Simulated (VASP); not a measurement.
# NiS (P6_3/mmc) in VASP: notebook

Runs on NiS. Level: PBEsol. Tasks: single point.

Everything below comes from runs of VASP 6.6.1. Logs are shortened: lines on timing, memory, paths and dates and some standing lists are left out, and cuts for length are marked.

**1. The structure**

It takes space group P6_3/mmc (No. 194, hexagonal). The conventional cell has a = 3.425 Å, b = 3.425 Å, c = 5.340 Å, α = 90.00°, β = 90.00°, γ = 120.00°. Ni (site symmetry -3m) is surrounded by 6 S at 2.39 Å and 2 Ni at 2.67 Å. S (site symmetry -6m2) has 6 Ni at 2.39 Å as nearest neighbours.

**2. Single point, PBEsol, collinear spin, typed start**

Contents of INCAR:

```
PREC = Accurate ; ENCUT = 520
EDIFF = 1E-6 ; ISMEAR = -1
SIGMA = 0.05 ; LREAL = F
LASPH = T ; NELM = 150
ALGO = Normal ; ISIF = 2
LWAVE = F ; LCHARG = F
ISPIN = 2 ; MAGMOM = 2 2 0 0
LORBIT = 11 ; LMAXMIX = 4
GGA = PS ; NBANDS = 28
```

Contents of KPOINTS:

```
Automatic mesh
0
Gamma
  7 7 4
```

Contents of POSCAR:

```
NiS
1.0
    3.4250013000      0.0000000000      0.0000000000
   -1.7125006500      2.9661381300      0.0000000000
    0.0000000000      0.0000000000      5.3400000000
Ni S
2 2
Direct
    0.0000000000      0.0000000000      0.0000000000
    0.0000000000      0.0000000000      0.5000000000
    0.3333333300      0.6666666700      0.2500000000
    0.6666666700      0.3333333300      0.7500000000
```

Potentials or basis: VASP PAW PBE potentials, release 64 (Ni, S).

On the command line:

```sh
cat potpaw_PBE.64/Ni/POTCAR potpaw_PBE.64/S/POTCAR > POTCAR
mpirun -np 1 vasp_std > vasp.out
```

OUTCAR:

```text
PREC = Accurate
   ENCUT = 520
   EDIFF = 1E-6
   ISMEAR = -1
   LREAL = F
   LASPH = T
   NELM = 150
   ISIF = 2
   ISPIN = 2
   LORBIT = 11
   GGA = PS

 ion  position               nearest neighbor table
   1  0.000  0.000  0.000-   3 2.39   4 2.39   3 2.39   4 2.39   4 2.39   3 2.39   2 2.67   2 2.67

   2  0.000  0.000  0.500-   3 2.39   4 2.39   3 2.39   4 2.39   4 2.39   3 2.39   1 2.67   1 2.67

   3  0.333  0.667  0.250-   1 2.39   2 2.39   1 2.39   2 2.39   1 2.39   2 2.39
   4  0.667  0.333  0.750-   1 2.39   2 2.39   1 2.39   2 2.39   1 2.39   2 2.39

  LATTYP: Found a hexagonal cell.
 ALAT       =     3.4250013000
 C/A-ratio  =     1.5591234958

  Lattice vectors:

 A1 = (   3.4250013000,   0.0000000000,   0.0000000000)
 A2 = (  -1.7125006500,   2.9661381300,   0.0000000000)
 A3 = (   0.0000000000,   0.0000000000,   5.3400000000)

Analysis of symmetry for initial positions (statically):
=====================================================================
 Subroutine PRICEL returns:
 Original cell was already a primitive cell.

 Routine SETGRP: Setting up the symmetry group for a
 hexagonal supercell.

 Subroutine GETGRP returns: Found 24 space group operations
 (whereof 12 operations were pure point group operations)
 out of a pool of 24 trial point group operations.

The static configuration has the point symmetry D_3d.
 The point group associated with its full space group is D_6h.

Analysis of symmetry for dynamics (positions and initial velocities):
=====================================================================
 Subroutine PRICEL returns:
 Original cell was already a primitive cell.

 Routine SETGRP: Setting up the symmetry group for a
 hexagonal supercell.

 Subroutine GETGRP returns: Found 24 space group operations
 (whereof 12 operations were pure point group operations)
 out of a pool of 24 trial point group operations.

The dynamic configuration has the point symmetry D_3d.
 The point group associated with its full space group is D_6h.

Analysis of structural, dynamic, and magnetic symmetry:
=====================================================================
 Subroutine PRICEL returns:
 Original cell was already a primitive cell.

 Routine SETGRP: Setting up the symmetry group for a
 hexagonal supercell.

 Subroutine GETGRP returns: Found 24 space group operations
 (whereof 12 operations were pure point group operations)
 out of a pool of 24 trial point group operations.

The overall configuration has the point symmetry D_3d.
 The point group associated with its full space group is D_6h.

 Subroutine INISYM returns: Found 24 space group operations
 (whereof 12 operations are pure point group operations),
 and found     1 'primitive' translations

----------------------------------------------------------------------------------------

                                     Primitive cell

  volume of cell :      54.2492

  direct lattice vectors                    reciprocal lattice vectors
     3.425001300  0.000000000  0.000000000     0.291970692  0.168569358  0.000000000
    -1.712500650  2.966138130  0.000000000     0.000000000  0.337138716  0.000000000
     0.000000000  0.000000000  5.340000000     0.000000000  0.000000000  0.187265918

  length of vectors
     3.425001300  3.425001297  5.340000000     0.337138715  0.337138716  0.187265918

  position of ions in fractional coordinates (direct lattice)
     0.000000000  0.000000000  0.000000000
     0.000000000  0.000000000  0.500000000
     0.333333330  0.666666670  0.250000000
     0.666666670  0.333333330  0.750000000

  ion indices of the primitive-cell ions
   primitive index   ion index
                 1           1
                 2           2
                 3           3
                 4           4

----------------------------------------------------------------------------------------

 KPOINTS: Automatic mesh

Automatic generation of k-mesh.
 Grid dimensions read from file:
 generate k-points for:    7    7    4

 Generating k-lattice:

  Cartesian coordinates                     Fractional coordinates (reciprocal lattice)
     0.041710099  0.024081337  0.000000000     0.142857143  0.000000000  0.000000000
     0.000000000  0.048162674  0.000000000     0.000000000  0.142857143  0.000000000
     0.000000000  0.000000000  0.046816479     0.000000000  0.000000000  0.250000000

  Length of vectors
     0.048162674  0.048162674  0.046816479

  Shift w.r.t. Gamma in fractional coordinates (k-lattice)
     0.000000000  0.000000000  0.000000000

 Subroutine IBZKPT returns following result:
 ===========================================

 Found     24 irreducible k-points:

 Following reciprocal coordinates:
            Coordinates               Weight
  0.000000  0.000000  0.000000      1.000000
  0.142857  0.000000  0.000000      6.000000
  0.285714  0.000000  0.000000      6.000000
  0.428571  0.000000  0.000000      6.000000
  0.142857  0.142857  0.000000      6.000000
  0.285714  0.142857  0.000000     12.000000
[... 16 lines left out ...]
  0.428571  0.142857  0.500000      6.000000
  0.285714  0.285714  0.500000      6.000000
   k-points           NKPTS =     24   k-points in BZ     NKDIM =     24   number of bands    NBANDS=     28
   number of dos      NEDOS =    301   number of ions     NIONS =      4
   total plane-waves  NPLWV =  31360
   dimension x,y,z NGX =    28 NGY =   28 NGZ =   40
   dimension x,y,z NGXF=    56 NGYF=   56 NGZF=   80
   ions per type =               2   2
   NGX,Y,Z   is equivalent  to a cutoff of  13.59, 13.59, 12.45 a.u.
   NGXF,Y,Z  is equivalent  to a cutoff of  27.18, 27.18, 24.91 a.u.
 SYSTEM =  unknown system
   PREC   = accura    normal or accurate (medium, high low for compatibility)
   ISTART =      0    job   : 0-new  1-cont  2-samecut
   ICHARG =      2    charge: 1-file 2-atom 10-const
   ISPIN  =      2    spin polarized calculation?
   LNONCOLLINEAR =      F non collinear calculations
   LSORBIT =      F    spin-orbit coupling
   LASPH  =      T    aspherical Exc in radial PAW
   ENCUT  =  520.0 eV  38.22 Ry    6.18 a.u.   6.37  6.37  9.93*2*pi/ulx,y,z
   NELM   =    150;   NELMIN=  2; NELMDL= -5     # of ELM steps
   EDIFF  = 0.1E-05   stopping-criterion for ELM
   LREAL  =      F    real-space projection
   EDIFFG = 0.1E-04   stopping-criterion for IOM
   NSW    =      0    number of steps for IOM
   IBRION =     -1    ionic relax: 0-MD 1-quasi-New 2-CG
   NFREE  =      0    steps in history (QN), initial steepest desc. (CG)
   ISIF   =      2    stress and relaxation
   ISYM   =      2    0-nonsym 1-usesym 2-fastsym
   POTIM  = 0.5000    time-step for ionic-motion
   TEBEG  =    0.0;   TEEND  =   0.0 temperature during run
   PSTRESS=    0.0 pullay stress
   NELECT =      32.0000    total number of electrons
   NUPDOWN=      -1.0000    fix difference up-down
   EMIN   =  10.00;   EMAX   =-10.00  energy-range for DOS
   EFERMI =   0.00;   METHOD = LEGACY
   ISMEAR =    -1;   SIGMA  =   0.05  broadening in eV -4-tet -1-fermi 0-gaus
   EFERMI_NEDOS =   21; number of points for ismear=-14 and -15
   IALGO  =     38    algorithm
   IMIX   =      4    mixing-type and parameters
     AMIX     =   0.40;   BMIX     =  1.00
     AMIX_MAG =   1.60;   BMIX_MAG =  1.00
  volume/ion in A,a.u.               =      13.56        91.52
  Fermi-wavevector in a.u.,A,eV,Ry     =   1.372968  2.594533 25.647536  1.885041
  Thomas-Fermi vector in A             =   2.498527
   LORBIT       =     11    0 simple, 1 ext, 2 COOP (PROOUT), +10 PAW based schemes
   GGA     = PS    functional components
   LHFCALC =     F    Hartree Fock is set to
   AEXX    =    0.0000 exact exchange contribution
   IVDW    =     0    specifies the selected vdW correction
   LEPSILON=     F    determine dielectric tensor
   LRPA    =     F    only Hartree local field effects (RPA)
 spin polarized calculation
  energy-cutoff  :      520.00
  volume of cell :       54.25
 maximum number of plane-waves:      1484
 NGX is ok and might be reduce to    28
   NGX = 13   NGY = 13   NGZ = 19

 number of electron      31.9999985 magnetization      -0.0025207

 number of electron      31.9999985 magnetization       0.0001873

 Free energy of the ion-electron system (eV)
  ---------------------------------------------------
  ext. energy  EPLUGINS =         0.00000000
  ---------------------------------------------------
  free energy    TOTEN  =       -22.44798433 eV

  energy without entropy =      -22.42418596  energy(sigma->0) =      -22.43608515

 E-fermi :   8.3843     XC(G=0): -11.9292

 val. band max:        8.3789464873   @ k =   0.1429   0.0000   0.5000
 cond. band min:       8.5172142746   @ k =   0.2857   0.0000   0.5000
 fundamental gap:      0.1382677873
 Fermi energy:         8.3843358771

 spin component 1

 k-point     1 :       0.0000    0.0000    0.0000
  band No.  band energies     occupation
      1      -7.2788      1.00000
      2      -4.9977      1.00000
      3       0.7005      1.00000
      4       3.7223      1.00000
      5       3.7223      1.00000
      6       5.3204      1.00000
[... 20 lines left out ...]
     27      19.2300      0.00000
[... 690 lines left out ...]
      5       2.7406      1.00000
      6       2.7406      1.00000
[... 20 lines left out ...]
     27      21.8613      0.00000
     28      21.8613      0.00000
 Fermi energy:         8.3843358771

 spin component 2

 k-point     1 :       0.0000    0.0000    0.0000
  band No.  band energies     occupation
      1      -7.2788      1.00000
      2      -4.9977      1.00000
      3       0.7005      1.00000
      4       3.7223      1.00000
      5       3.7223      1.00000
      6       5.3204      1.00000
[... 20 lines left out ...]
     27      19.2300      0.00000
[... 691 lines left out ...]
      6       2.7406      1.00000
[... 20 lines left out ...]
     27      21.8613      0.00000
     28      21.8613      0.00000

------------------------ aborting loop because EDIFF is reached ----------------------------------------

  FORCE on cell =-STRESS in cart. coord.  units (eV):
  Direction    XX          YY          ZZ          XY          YZ          ZX
  --------------------------------------------------------------------------------------
  -------------------------------------------------------------------------------------
  Total       -2.3547190     -2.3547190     -3.8345837      0.0000000      0.0000000      0.0000000
  in kB      -69.5434611    -69.5434609   -113.2492748      0.0000000      0.0000000      0.0000000
  external PRESSURE =     -84.1120656 kB  Pullay stress =       0.0000000 kB

 VOLUME and BASIS-vectors are now :
 -----------------------------------------------------------------------------
  energy-cutoff  :      520.00
  volume of cell :       54.25
      direct lattice vectors                 reciprocal lattice vectors
     3.425001300  0.000000000  0.000000000     0.291970692  0.168569358  0.000000000
    -1.712500650  2.966138130  0.000000000     0.000000000  0.337138716  0.000000000
     0.000000000  0.000000000  5.340000000     0.000000000  0.000000000  0.187265918

 POSITION                                       TOTAL-FORCE (eV/Angst)
 -----------------------------------------------------------------------------------
      0.00000      0.00000      0.00000         0.000000      0.000000     -0.000000
      0.00000      0.00000      2.67000         0.000000      0.000000     -0.000000
     -0.00000      1.97743      1.33500        -0.000000     -0.000000      0.000000
      1.71250      0.98871      4.00500         0.000000      0.000000      0.000000
 -----------------------------------------------------------------------------------
    total drift:                               -0.000000      0.000000      0.000000

  FREE ENERGIE OF THE ION-ELECTRON SYSTEM (eV)
  ---------------------------------------------------
  free  energy   TOTEN  =       -22.4479843292 eV

  energy  without entropy=      -22.4241859632  energy(sigma->0) =      -22.43608515

 total charge

# of ion       s       p       d       tot
------------------------------------------
    1        0.385   0.451   8.413   9.249
    2        0.385   0.451   8.413   9.249
    3        1.348   2.260   0.000   3.608
    4        1.348   2.260   0.000   3.608
--------------------------------------------------
tot          3.465   5.422  16.826  25.713

 magnetization (x)

# of ion       s       p       d       tot
------------------------------------------
    1        0.000  -0.000   0.000   0.000
    2        0.000  -0.000   0.000   0.000
    3        0.000   0.000   0.000   0.000
    4        0.000   0.000   0.000   0.000
--------------------------------------------------
tot          0.000   0.000   0.000   0.000
```

It took 38 s on 1 thread of Intel Xeon 6975P-C (Granite Rapids), shared host; peak memory 0.22 GiB.

What came out:

| Property | Result |
| --- | --- |
| Free energy | -22.4480 eV |
| Pressure | -8.4 GPa |
| Band gap on the k mesh | none (metal or under the smearing width) |
| Net moment | 0.00 μB per cell |
| Valence electrons inside the program's atomic spheres | Ni 9.25; S 3.61 |

Stress tensor (GPa, compression positive):
```
 -6.95   0.00   0.00
  0.00  -6.95   0.00
  0.00   0.00 -11.32
```

Caveat: the starting moments collapsed, and a magnetic state may lie lower; the PAW data sets were made with another functional, which shifts forces and pressure a little. With open d or f shells a metallic result of PBEsol can be an artefact of self-interaction; +U or a hybrid may open a gap.

[end of part 1 of 2]
